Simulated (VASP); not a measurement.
# MnTlCl3 (Pm-3m) in VASP: single point with PBEsol

Aim: the single point of MnTlCl3 with PBEsol.

All numbers are computed with VASP 6.6.1; they aren't measurements. Logs are shortened: lines on timing, memory, paths and dates and some standing lists are left out, and cuts for length are marked.

### Step 1. The cell of the first run

Symmetry: Pm-3m, No. 221, cubic system. Conventional cell: a = 4.306 Å, b = 4.306 Å, c = 4.306 Å, α = 90.00°, β = 90.00°, γ = 90.00°. Within 2.8 Å of Mn (site symmetry m-3m) lie 6 Cl at 2.15 Å. Tl (site symmetry m-3m) has 12 Cl at 3.05 Å and 8 Mn at 3.73 Å within 4.0 Å. Cl (site symmetry 4/mmm) has 2 Mn at 2.15 Å within 2.8 Å.

### Step 2. Single point, PBEsol, collinear spin, ferromagnetic start

INCAR reads:

```
SYSTEM = MnTlCl3
PREC = Accurate
ENCUT = 520
EDIFF = 1E-6
ISMEAR = 0
SIGMA = 0.1
LREAL = .False.
LASPH = .True.
NELM = 150
ALGO = Normal
ISIF = 2
LWAVE = .False.
LCHARG = .False.
ISPIN = 2
MAGMOM = 3.77 0 0 0 0
LORBIT = 11
LMAXMIX = 4
GGA = PS
NBANDS = 36
```

KPOINTS reads:

```
Automatic mesh
0
Gamma
  8 8 8
  0 0 0
```

POSCAR reads:

```
MnTlCl3
1.0
    4.3063738652      0.0000000000      0.0000000000
    0.0000000000      4.3063738652      0.0000000000
    0.0000000000      0.0000000000      4.3063738652
Mn Tl Cl
1 1 3
Direct
    0.5000000000      0.5000000000      0.5000000000
    0.0000000000      0.0000000000      0.0000000000
    0.0000000000      0.5000000000      0.5000000000
    0.5000000000      0.5000000000      0.0000000000
    0.5000000000      0.0000000000      0.5000000000
```

Potentials or basis: VASP PAW PBE potentials, release 64 (Mn_pv, Tl_d, Cl).

Run with:

```bash
$ cat potpaw_PBE.64/Mn_pv/POTCAR potpaw_PBE.64/Tl_d/POTCAR potpaw_PBE.64/Cl/POTCAR > POTCAR
$ mpirun -np 1 vasp_std > vasp.out
```

OUTCAR:

```text
SYSTEM = MnTlCl3
   PREC = Accurate
   ENCUT = 520
   EDIFF = 1E-6
   ISMEAR = 0
   LREAL = .False.
   LASPH = .True.
   NELM = 150
   ISIF = 2
   ISPIN = 2
   LORBIT = 11
   GGA = PS

 ion  position               nearest neighbor table
   1  0.500  0.500  0.500-   3 2.15   4 2.15   5 2.15   4 2.15   5 2.15   3 2.15
   2  0.000  0.000  0.000-   3 3.05   4 3.05   5 3.05   3 3.05   5 3.05   3 3.05   4 3.05   3 3.05
                             4 3.05   5 3.05   5 3.05   4 3.05
   3  0.000  0.500  0.500-   1 2.15   1 2.15   2 3.05   2 3.05   2 3.05   2 3.05
   4  0.500  0.500  0.000-   1 2.15   1 2.15   2 3.05   2 3.05   2 3.05   2 3.05
   5  0.500  0.000  0.500-   1 2.15   1 2.15   2 3.05   2 3.05   2 3.05   2 3.05

  LATTYP: Found a simple cubic cell.
 ALAT       =     4.3063738652

  Lattice vectors:

 A1 = (   4.3063738652,   0.0000000000,   0.0000000000)
 A2 = (   0.0000000000,   4.3063738652,   0.0000000000)
 A3 = (   0.0000000000,   0.0000000000,   4.3063738652)

Analysis of symmetry for initial positions (statically):
=====================================================================
 Subroutine PRICEL returns:
 Original cell was already a primitive cell.

 Routine SETGRP: Setting up the symmetry group for a
 simple cubic supercell.

 Subroutine GETGRP returns: Found 48 space group operations
 (whereof 48 operations were pure point group operations)
 out of a pool of 48 trial point group operations.

The static configuration has the point symmetry O_h .

Analysis of symmetry for dynamics (positions and initial velocities):
=====================================================================
 Subroutine PRICEL returns:
 Original cell was already a primitive cell.

 Routine SETGRP: Setting up the symmetry group for a
 simple cubic supercell.

 Subroutine GETGRP returns: Found 48 space group operations
 (whereof 48 operations were pure point group operations)
 out of a pool of 48 trial point group operations.

The dynamic configuration has the point symmetry O_h .

Analysis of structural, dynamic, and magnetic symmetry:
=====================================================================
 Subroutine PRICEL returns:
 Original cell was already a primitive cell.

 Routine SETGRP: Setting up the symmetry group for a
 simple cubic supercell.

 Subroutine GETGRP returns: Found 48 space group operations
 (whereof 48 operations were pure point group operations)
 out of a pool of 48 trial point group operations.

The overall configuration has the point symmetry O_h .

 Subroutine INISYM returns: Found 48 space group operations
 (whereof 48 operations are pure point group operations),
 and found     1 'primitive' translations

[... 135 lines left out ...]
 maximum number of plane-waves:      2176
   NGX = 17   NGY = 17   NGZ = 17

 number of electron      47.0000036 magnetization       3.0397711

 Free energy of the ion-electron system (eV)
  ---------------------------------------------------
  ext. energy  EPLUGINS =         0.00000000
  ---------------------------------------------------
  free energy    TOTEN  =       -20.27601265 eV

  energy without entropy =      -20.26719151  energy(sigma->0) =      -20.27160208

 E-fermi :   8.9839     XC(G=0): -11.5879

 val. band max:        8.9456066776   @ k =   0.2500   0.1250   0.1250
 cond. band min:       8.9868361430   @ k =   0.5000   0.2500   0.2500
 fundamental gap:      0.0412294653
 Fermi energy:         8.9838700687

 spin component 1

 k-point     1 :       0.0000    0.0000    0.0000
  band No.  band energies     occupation
      1     -40.7067      1.00000
      2     -40.7067      1.00000
      3     -40.7067      1.00000
      4     -10.1652      1.00000
      5      -8.0308      1.00000
      6      -8.0308      1.00000
[... 901 lines left out ...]
     34      18.2161      0.00000
     35      19.3993      0.00000

 [... further k-points ...]

 spin component 2

 k-point     1 :       0.0000    0.0000    0.0000
  band No.  band energies     occupation
      1     -37.9163      1.00000
      2     -37.9163      1.00000
      3     -37.9163      1.00000
      4     -10.0391      1.00000
      5      -7.8939      1.00000
      6      -7.8939      1.00000
[... 901 lines left out ...]
     34      18.5100      0.00000
     35      19.8497      0.00000

 [... further k-points ...]

 [bands above 35 left out]

------------------------ aborting loop because EDIFF is reached ----------------------------------------

  FORCE on cell =-STRESS in cart. coord.  units (eV):
  Direction    XX          YY          ZZ          XY          YZ          ZX
  --------------------------------------------------------------------------------------
  -------------------------------------------------------------------------------------
  Total       15.0298068     15.0298068     15.0298068     -0.0000000      0.0000000     -0.0000000
  in kB      301.5287914    301.5287914    301.5287914     -0.0000000      0.0000000     -0.0000000
  external PRESSURE =     301.5287914 kB  Pullay stress =       0.0000000 kB

 VOLUME and BASIS-vectors are now :
 -----------------------------------------------------------------------------
  energy-cutoff  :      520.00
  volume of cell :       79.86
      direct lattice vectors                 reciprocal lattice vectors
     4.306373865  0.000000000  0.000000000     0.232213930  0.000000000  0.000000000
     0.000000000  4.306373865  0.000000000     0.000000000  0.232213930  0.000000000
     0.000000000  0.000000000  4.306373865     0.000000000  0.000000000  0.232213930

 POSITION                                       TOTAL-FORCE (eV/Angst)
 -----------------------------------------------------------------------------------
      2.15319      2.15319      2.15319         0.000000      0.000000      0.000000
      0.00000      0.00000      0.00000         0.000000      0.000000      0.000000
      0.00000      2.15319      2.15319         0.000000      0.000000      0.000000
      2.15319      2.15319      0.00000         0.000000      0.000000      0.000000
      2.15319      0.00000      2.15319         0.000000      0.000000      0.000000
 -----------------------------------------------------------------------------------
    total drift:                                0.000000     -0.000000     -0.000000

  FREE ENERGIE OF THE ION-ELECTRON SYSTEM (eV)
  ---------------------------------------------------
  free  energy   TOTEN  =       -20.2760126479 eV

  energy  without entropy=      -20.2671915130  energy(sigma->0) =      -20.27160208

 total charge

# of ion       s       p       d       tot
------------------------------------------
    1        0.328   6.387   5.382  12.097
    2        1.320   0.203   9.688  11.211
    3        1.599   3.573   0.000   5.172
    4        1.599   3.573   0.000   5.172
    5        1.599   3.573   0.000   5.172
--------------------------------------------------
tot          6.444  17.310  15.069  38.824

 magnetization (x)

# of ion       s       p       d       tot
------------------------------------------
    1        0.030   0.029   2.623   2.683
    2        0.005   0.015   0.002   0.022
    3        0.009   0.034   0.000   0.043
    4        0.009   0.034   0.000   0.043
    5        0.009   0.034   0.000   0.043
--------------------------------------------------
tot          0.061   0.147   2.625   2.833
```

OSZICAR:

```text
N       E                     dE             d eps       ncg     rms          rms(c)
DAV:   1     0.434434113422E+03    0.43443E+03   -0.24101E+04  5064   0.133E+03
DAV:   2     0.125892929444E+02   -0.42184E+03   -0.39513E+03  5324   0.361E+02
DAV:   3    -0.205895518458E+02   -0.33179E+02   -0.32565E+02  5940   0.104E+02
DAV:   4    -0.211942698973E+02   -0.60472E+00   -0.60284E+00  5960   0.145E+01
DAV:   5    -0.212032827247E+02   -0.90128E-02   -0.90105E-02  6012   0.190E+00    0.254E+01
DAV:   6    -0.205399041537E+02    0.66338E+00   -0.60956E+00  5648   0.246E+01    0.144E+01
DAV:   7    -0.203374541842E+02    0.20245E+00   -0.26634E+00  5568   0.198E+01    0.104E+01
DAV:   8    -0.202838610875E+02    0.53593E-01   -0.13421E-01  5816   0.293E+00    0.406E+00
DAV:   9    -0.202756323526E+02    0.82287E-02   -0.39013E-02  5804   0.189E+00    0.569E-01
DAV:  10    -0.202759255930E+02   -0.29324E-03   -0.63797E-03  5584   0.482E-01    0.232E-01
DAV:  11    -0.202759935186E+02   -0.67926E-04   -0.54605E-04  5816   0.120E-01    0.123E-01
DAV:  12    -0.202760080024E+02   -0.14484E-04   -0.49710E-05  5808   0.581E-02    0.419E-02
DAV:  13    -0.202760125524E+02   -0.45499E-05   -0.90800E-06  5704   0.260E-02    0.158E-02
DAV:  14    -0.202760126479E+02   -0.95504E-07   -0.21213E-06  4740   0.888E-03
   1 F= -.20276013E+02 E0= -.20271602E+02  d E =-.882113E-02  mag=     3.0396
```

Run time: 2.4 min. Hardware: 1 thread of AMD EPYC 7R13, shared host; peak memory 0.27 GiB.

What came out:

| Item | Value |
| --- | --- |
| Free energy | -20.2760 eV |
| Pressure | 30.2 GPa |
| Band gap on the k mesh | zero (filled and empty bands overlap) |
| Net moment | 3.04 μB per cell |
| Site moments | Mn +2.68; Tl +0.02; Cl +0.04 μB |
| Valence electrons inside the program's atomic spheres | Mn 12.10; Tl 11.21; Cl 5.17 |

Levels at points of the mesh, in eV from the Fermi level:
Spin up:
| k point | band 22 | band 23 | band 24 | band 25 | band 26 | band 27 | band 28 | band 29 |
| --- | --- | --- | --- | --- | --- | --- | --- | --- |
| (0.00, 0.00, 0.00) | -3.20 | -3.20 | -3.20 | -1.94 | -1.94 | 4.24 | 5.03 | 5.03 |
| (0.50, 0.00, 0.00) | -1.98 | -1.94 | -1.50 | -1.50 | -0.43 | 1.42 | 3.84 | 3.84 |
| (0.50, 0.50, 0.00) | -1.40 | -1.40 | -1.26 | -0.78 | 1.85 | 2.58 | 3.78 | 3.78 |
| (0.50, 0.50, 0.50) | -1.50 | -1.50 | -1.50 | 2.61 | 2.61 | 5.59 | 5.59 | 5.59 |
Spin down:
| k point | band 20 | band 21 | band 22 | band 23 | band 24 | band 25 |
| --- | --- | --- | --- | --- | --- | --- |
| (0.00, 0.00, 0.00) | -3.77 | -3.77 | -1.18 | -1.18 | -1.18 | 0.30 |
| (0.50, 0.00, 0.00) | -3.77 | -1.89 | -1.16 | 0.31 | 0.64 | 0.64 |
| (0.50, 0.50, 0.00) | -3.02 | -2.83 | 0.69 | 0.69 | 0.84 | 1.25 |
| (0.50, 0.50, 0.50) | -2.91 | -2.91 | 0.84 | 0.84 | 0.84 | 4.47 |

Caveat: the cell stands under pressure; the PAW data sets were made with another functional, which shifts forces and pressure a little; spin-orbit coupling is left out, which moves the levels of the heavy elements; a cell with one magnetic atom can't hold antiferromagnetic order, which such compounds often take; semilocal functionals often make such compounds metallic where correlation or magnetic order opens a gap, which also shifts bond lengths. With open d or f shells a metallic result of PBEsol can be an artefact of self-interaction; +U or a hybrid may open a gap.
